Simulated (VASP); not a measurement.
# YCo2 (Fd-3m) in VASP: a series of runs, part 2 of 2

VASP 6.6.1.

### Step 3. Single point, PBEsol, collinear spin, ferromagnetic start

This run uses another cell than the first one, of 15.65 Å³/atom.

INCAR reads:

```
PREC     = Accurate       # precision mode
ENCUT    = 600            # plane-wave cutoff, eV
EDIFF    = 1E-6           # SCF threshold, eV
ISMEAR   = 0              # smearing method
SIGMA    = 0.1            # smearing width, eV
LREAL    = F              # projectors in reciprocal space
LASPH    = T              # aspherical terms in the spheres
NELM     = 200            # most SCF steps
ALGO     = Normal         # electronic algorithm
ISIF     = 2              # what is computed and relaxed
LWAVE    = F              # write WAVECAR
LCHARG   = T              # write CHGCAR
ISPIN    = 2              # spin polarisation
MAGMOM   = 0 0 3 3 3 3    # initial moments
LORBIT   = 11             # projections on sites
LMAXMIX  = 4              # l up to which the mixer works
GGA      = PS             # functional
LELF     = T              # ELF
LVHAR    = T            
NBANDS   = 42             # bands
GGA_COMPAT= F
```

KPOINTS reads:

```
regular mesh
0
Gamma
  4 4 4
```

POSCAR reads:

```
YCo2
1.0
    0.0000000000      3.6075000000      3.6075000000
    3.6075000000      0.0000000000      3.6075000000
    3.6075000000      3.6075000000      0.0000000000
Y Co
2 4
Direct
    0.5000000000      0.5000000000      0.5000000000
    0.7500000000      0.7500000000      0.7500000000
    0.1250000000      0.1250000000      0.1250000000
    0.6250000000      0.1250000000      0.1250000000
    0.1250000000      0.1250000000      0.6250000000
    0.1250000000      0.6250000000      0.1250000000
```

Potentials or basis: VASP PAW PBE potentials, release 64 (Y_sv, Co).

Run with:

```console
$ cat potpaw_PBE.64/Y_sv/POTCAR potpaw_PBE.64/Co/POTCAR > POTCAR
$ mpirun -np 1 vasp_std > vasp.out
```

OUTCAR:

```text
PREC = Accurate
   ENCUT = 600
   EDIFF = 1E-6
   ISMEAR = 0
   LREAL = F
   LASPH = T
   NELM = 200
   ISIF = 2
   ISPIN = 2
   LORBIT = 11
   GGA = PS

 ion  position               nearest neighbor table
   1  0.500  0.500  0.500-   3 2.99   3 2.99   3 2.99   4 2.99   5 2.99   6 2.99   6 2.99   4 2.99
                             6 2.99   5 2.99   4 2.99   5 2.99   2 3.12   2 3.12   2 3.12   2 3.12
   2  0.750  0.750  0.750-   4 2.99   5 2.99   6 2.99   3 2.99   3 2.99   3 2.99   4 2.99   4 2.99
                             5 2.99   6 2.99   5 2.99   6 2.99   1 3.12   1 3.12   1 3.12   1 3.12
   3  0.125  0.125  0.125-   4 2.55   5 2.55   6 2.55   5 2.55   6 2.55   4 2.55   1 2.99   2 2.99
                             1 2.99   2 2.99   1 2.99   2 2.99
   4  0.625  0.125  0.125-   3 2.55   5 2.55   6 2.55   3 2.55   5 2.55   6 2.55   1 2.99   2 2.99
                             2 2.99   1 2.99   2 2.99   1 2.99
   5  0.125  0.125  0.625-   3 2.55   3 2.55   4 2.55   6 2.55   6 2.55   4 2.55   1 2.99   2 2.99
                             1 2.99   2 2.99   1 2.99   2 2.99
   6  0.125  0.625  0.125-   3 2.55   5 2.55   3 2.55   4 2.55   5 2.55   4 2.55   1 2.99   2 2.99
                             1 2.99   2 2.99   1 2.99   2 2.99

  LATTYP: Found a face centered cubic cell.
 ALAT       =     7.2150000000

  Lattice vectors:

 A1 = (   0.0000000000,   3.6075000000,   3.6075000000)
 A2 = (   3.6075000000,   0.0000000000,   3.6075000000)
 A3 = (   3.6075000000,   3.6075000000,   0.0000000000)

Analysis of symmetry for initial positions (statically):
=====================================================================
 Subroutine PRICEL returns:
 Original cell was already a primitive cell.

 Routine SETGRP: Setting up the symmetry group for a
 face centered cubic supercell.

 Subroutine GETGRP returns: Found 48 space group operations
 (whereof 24 operations were pure point group operations)
 out of a pool of 48 trial point group operations.

The static configuration has the point symmetry T_d .
 The point group associated with its full space group is O_h .

Analysis of symmetry for dynamics (positions and initial velocities):
=====================================================================
 Subroutine PRICEL returns:
 Original cell was already a primitive cell.

 Routine SETGRP: Setting up the symmetry group for a
 face centered cubic supercell.

 Subroutine GETGRP returns: Found 48 space group operations
 (whereof 24 operations were pure point group operations)
 out of a pool of 48 trial point group operations.

The dynamic configuration has the point symmetry T_d .
 The point group associated with its full space group is O_h .

Analysis of structural, dynamic, and magnetic symmetry:
=====================================================================
 Subroutine PRICEL returns:
 Original cell was already a primitive cell.

 Routine SETGRP: Setting up the symmetry group for a
 face centered cubic supercell.

 Subroutine GETGRP returns: Found 48 space group operations
 (whereof 24 operations were pure point group operations)
 out of a pool of 48 trial point group operations.

The overall configuration has the point symmetry T_d .
 The point group associated with its full space group is O_h .

 Subroutine INISYM returns: Found 48 space group operations
 (whereof 24 operations are pure point group operations),
[... 97 lines left out ...]
   PSTRESS=    0.0 pullay stress
   NELECT =      58.0000    total number of electrons
   NUPDOWN=      -1.0000    fix difference up-down
   EMIN   =  10.00;   EMAX   =-10.00  energy-range for DOS
   EFERMI =   0.00;   METHOD = LEGACY
   ISMEAR =     0;   SIGMA  =   0.10  broadening in eV -4-tet -1-fermi 0-gaus
   EFERMI_NEDOS =   21; number of points for ismear=-14 and -15
   IALGO  =     38    algorithm
   IMIX   =      4    mixing-type and parameters
     AMIX     =   0.40;   BMIX     =  1.00
     AMIX_MAG =   1.60;   BMIX_MAG =  1.00
  volume/ion in A,a.u.               =      15.65       105.61
  Fermi-wavevector in a.u.,A,eV,Ry     =   1.394230  2.634713 26.448064  1.943878
  Thomas-Fermi vector in A             =   2.517799
   LORBIT       =     11    0 simple, 1 ext, 2 COOP (PROOUT), +10 PAW based schemes
   GGA     = PS    functional components
   LHFCALC =     F    Hartree Fock is set to
   AEXX    =    0.0000 exact exchange contribution
   IVDW    =     0    specifies the selected vdW correction
   LEPSILON=     F    determine dielectric tensor
   LRPA    =     F    only Hartree local field effects (RPA)
 spin polarized calculation
 Gauss-broadening in eV      SIGMA  =   0.10
  energy-cutoff  :      600.00
  volume of cell :       93.90
 maximum number of plane-waves:      3156
 NGX is ok and might be reduce to    42
   NGX = 21   NGY = 21   NGZ = 21

 number of electron      58.0000000 magnetization      12.0000000

 number of electron      57.9999997 magnetization       3.7181230

 Free energy of the ion-electron system (eV)
  ---------------------------------------------------
  ext. energy  EPLUGINS =         0.00000000
  ---------------------------------------------------
  free energy    TOTEN  =       -45.64368758 eV

  energy without entropy =      -45.60372903  energy(sigma->0) =      -45.62370831

 E-fermi :   6.7574     XC(G=0): -12.0466

 val. band max:        6.7475582601   @ k =   0.5000   0.0000   0.0000
 cond. band min:       6.7582404055   @ k =   0.0000   0.0000   0.0000
 fundamental gap:      0.0106821454
 Fermi energy:         6.7573752659

 spin component 1

 k-point     1 :       0.0000    0.0000    0.0000
  band No.  band energies     occupation
      1     -35.1332      1.00000
      2     -34.9092      1.00000
      3     -15.3974      1.00000
      4     -15.3974      1.00000
      5     -15.3974      1.00000
      6     -14.8843      1.00000
[... 341 lines left out ...]
     40      11.2368      0.00000
     41      11.3551      0.00000
 Fermi energy:         6.7573752659

 spin component 2

 k-point     1 :       0.0000    0.0000    0.0000
  band No.  band energies     occupation
      1     -35.2556      1.00000
      2     -35.0273      1.00000
      3     -15.5553      1.00000
      4     -15.5553      1.00000
      5     -15.5553      1.00000
      6     -15.0317      1.00000
[... 341 lines left out ...]
     40      11.2624      0.00000
     41      11.3433      0.00000
 [bands above 41 left out]

------------------------ aborting loop because EDIFF is reached ----------------------------------------

  FORCE on cell =-STRESS in cart. coord.  units (eV):
  Direction    XX          YY          ZZ          XY          YZ          ZX
  --------------------------------------------------------------------------------------
  -------------------------------------------------------------------------------------
  Total       -4.5488990     -4.5488990     -4.5488990      0.0000000     -0.0000000     -0.0000000
  in kB      -77.6189668    -77.6189668    -77.6189668      0.0000000     -0.0000000     -0.0000000
  external PRESSURE =     -77.6189668 kB  Pullay stress =       0.0000000 kB

 VOLUME and BASIS-vectors are now :
 -----------------------------------------------------------------------------
  energy-cutoff  :      600.00
  volume of cell :       93.90
      direct lattice vectors                 reciprocal lattice vectors
     0.000000000  3.607500000  3.607500000    -0.138600139  0.138600139  0.138600139
     3.607500000  0.000000000  3.607500000     0.138600139 -0.138600139  0.138600139
     3.607500000  3.607500000  0.000000000     0.138600139  0.138600139 -0.138600139

 POSITION                                       TOTAL-FORCE (eV/Angst)
 -----------------------------------------------------------------------------------
      3.60750      3.60750      3.60750         0.000000      0.000000      0.000000
      5.41125      5.41125      5.41125        -0.000000     -0.000000     -0.000000
      0.90187      0.90187      0.90187         0.000000      0.000000     -0.000000
      0.90187      2.70563      2.70563         0.000000      0.000000     -0.000000
      2.70563      2.70563      0.90187         0.000000      0.000000     -0.000000
      2.70563      0.90187      2.70563         0.000000      0.000000     -0.000000
 -----------------------------------------------------------------------------------
    total drift:                                0.000000      0.000000      0.000000

  FREE ENERGIE OF THE ION-ELECTRON SYSTEM (eV)
  ---------------------------------------------------
  free  energy   TOTEN  =       -45.6436875804 eV

  energy  without entropy=      -45.6037290338  energy(sigma->0) =      -45.62370831

 total charge

# of ion       s       p       d       f       tot
--------------------------------------------------
    1        2.277   6.420   1.132   0.048   9.877
    2        2.277   6.420   1.132   0.048   9.877
    3        0.491   0.408   7.251   0.000   8.149
    4        0.491   0.408   7.251   0.000   8.149
    5        0.491   0.408   7.251   0.000   8.149
    6        0.491   0.408   7.251   0.000   8.149
--------------------------------------------------
tot          6.518  14.471  31.266   0.096  52.351

 magnetization (x)

# of ion       s       p       d       f       tot
--------------------------------------------------
    1       -0.011  -0.091  -0.225  -0.005  -0.333
    2       -0.011  -0.091  -0.225  -0.005  -0.333
    3       -0.004  -0.036   1.200   0.000   1.160
    4       -0.004  -0.036   1.200   0.000   1.160
    5       -0.004  -0.036   1.200   0.000   1.160
    6       -0.004  -0.036   1.200   0.000   1.160
--------------------------------------------------
tot         -0.037  -0.327   4.349  -0.011   3.975
```

It took 4.5 min on 1 thread of Intel Xeon (Emerald Rapids), shared host; peak memory 0.36 GiB.

Results:

| Item | Value |
| --- | --- |
| Free energy | -45.6437 eV |
| Pressure | -7.8 GPa |
| Net moment | 3.72 μB per cell |
| Site moments | Y -0.33; Co +1.16 μB |
| Valence electrons inside the program's atomic spheres | Y 9.88; Co 8.15 |

Levels at points of the mesh, in eV from the Fermi level:
Spin up:
```tsv
k point	band 27	band 28	band 29	band 30	band 31	band 32	band 33	band 34	band 35	band 36
(0.00, 0.00, 0.00)	-0.70	-0.70	-0.18	-0.18	-0.18	0.19	0.19	0.19	0.88	1.89
(0.50, 0.00, 0.00)	-1.18	-1.07	-1.07	-0.18	0.90	0.95	0.95	1.10	1.10	1.88
(0.50, 0.50, 0.00)	-1.19	-1.19	-1.07	-1.07	0.07	0.07	1.42	1.42	2.18	2.18
```
Spin down:
```tsv
k point	band 22	band 23	band 24	band 25	band 26	band 27	band 28	band 29	band 30	band 31
(0.00, 0.00, 0.00)	-0.14	-0.14	0.00	0.00	0.00	0.05	0.05	0.05	0.10	0.10
(0.50, 0.00, 0.00)	-1.37	-0.85	-0.85	-0.04	-0.04	-0.01	0.28	0.28	1.01	1.01
(0.50, 0.50, 0.00)	-1.31	-1.04	-1.04	-0.95	-0.95	0.07	0.07	0.19	0.19	0.61
```

Caveat: the k points lie up to 0.38 Å⁻¹ apart; the PAW data sets were made with another functional, which shifts forces and pressure a little.
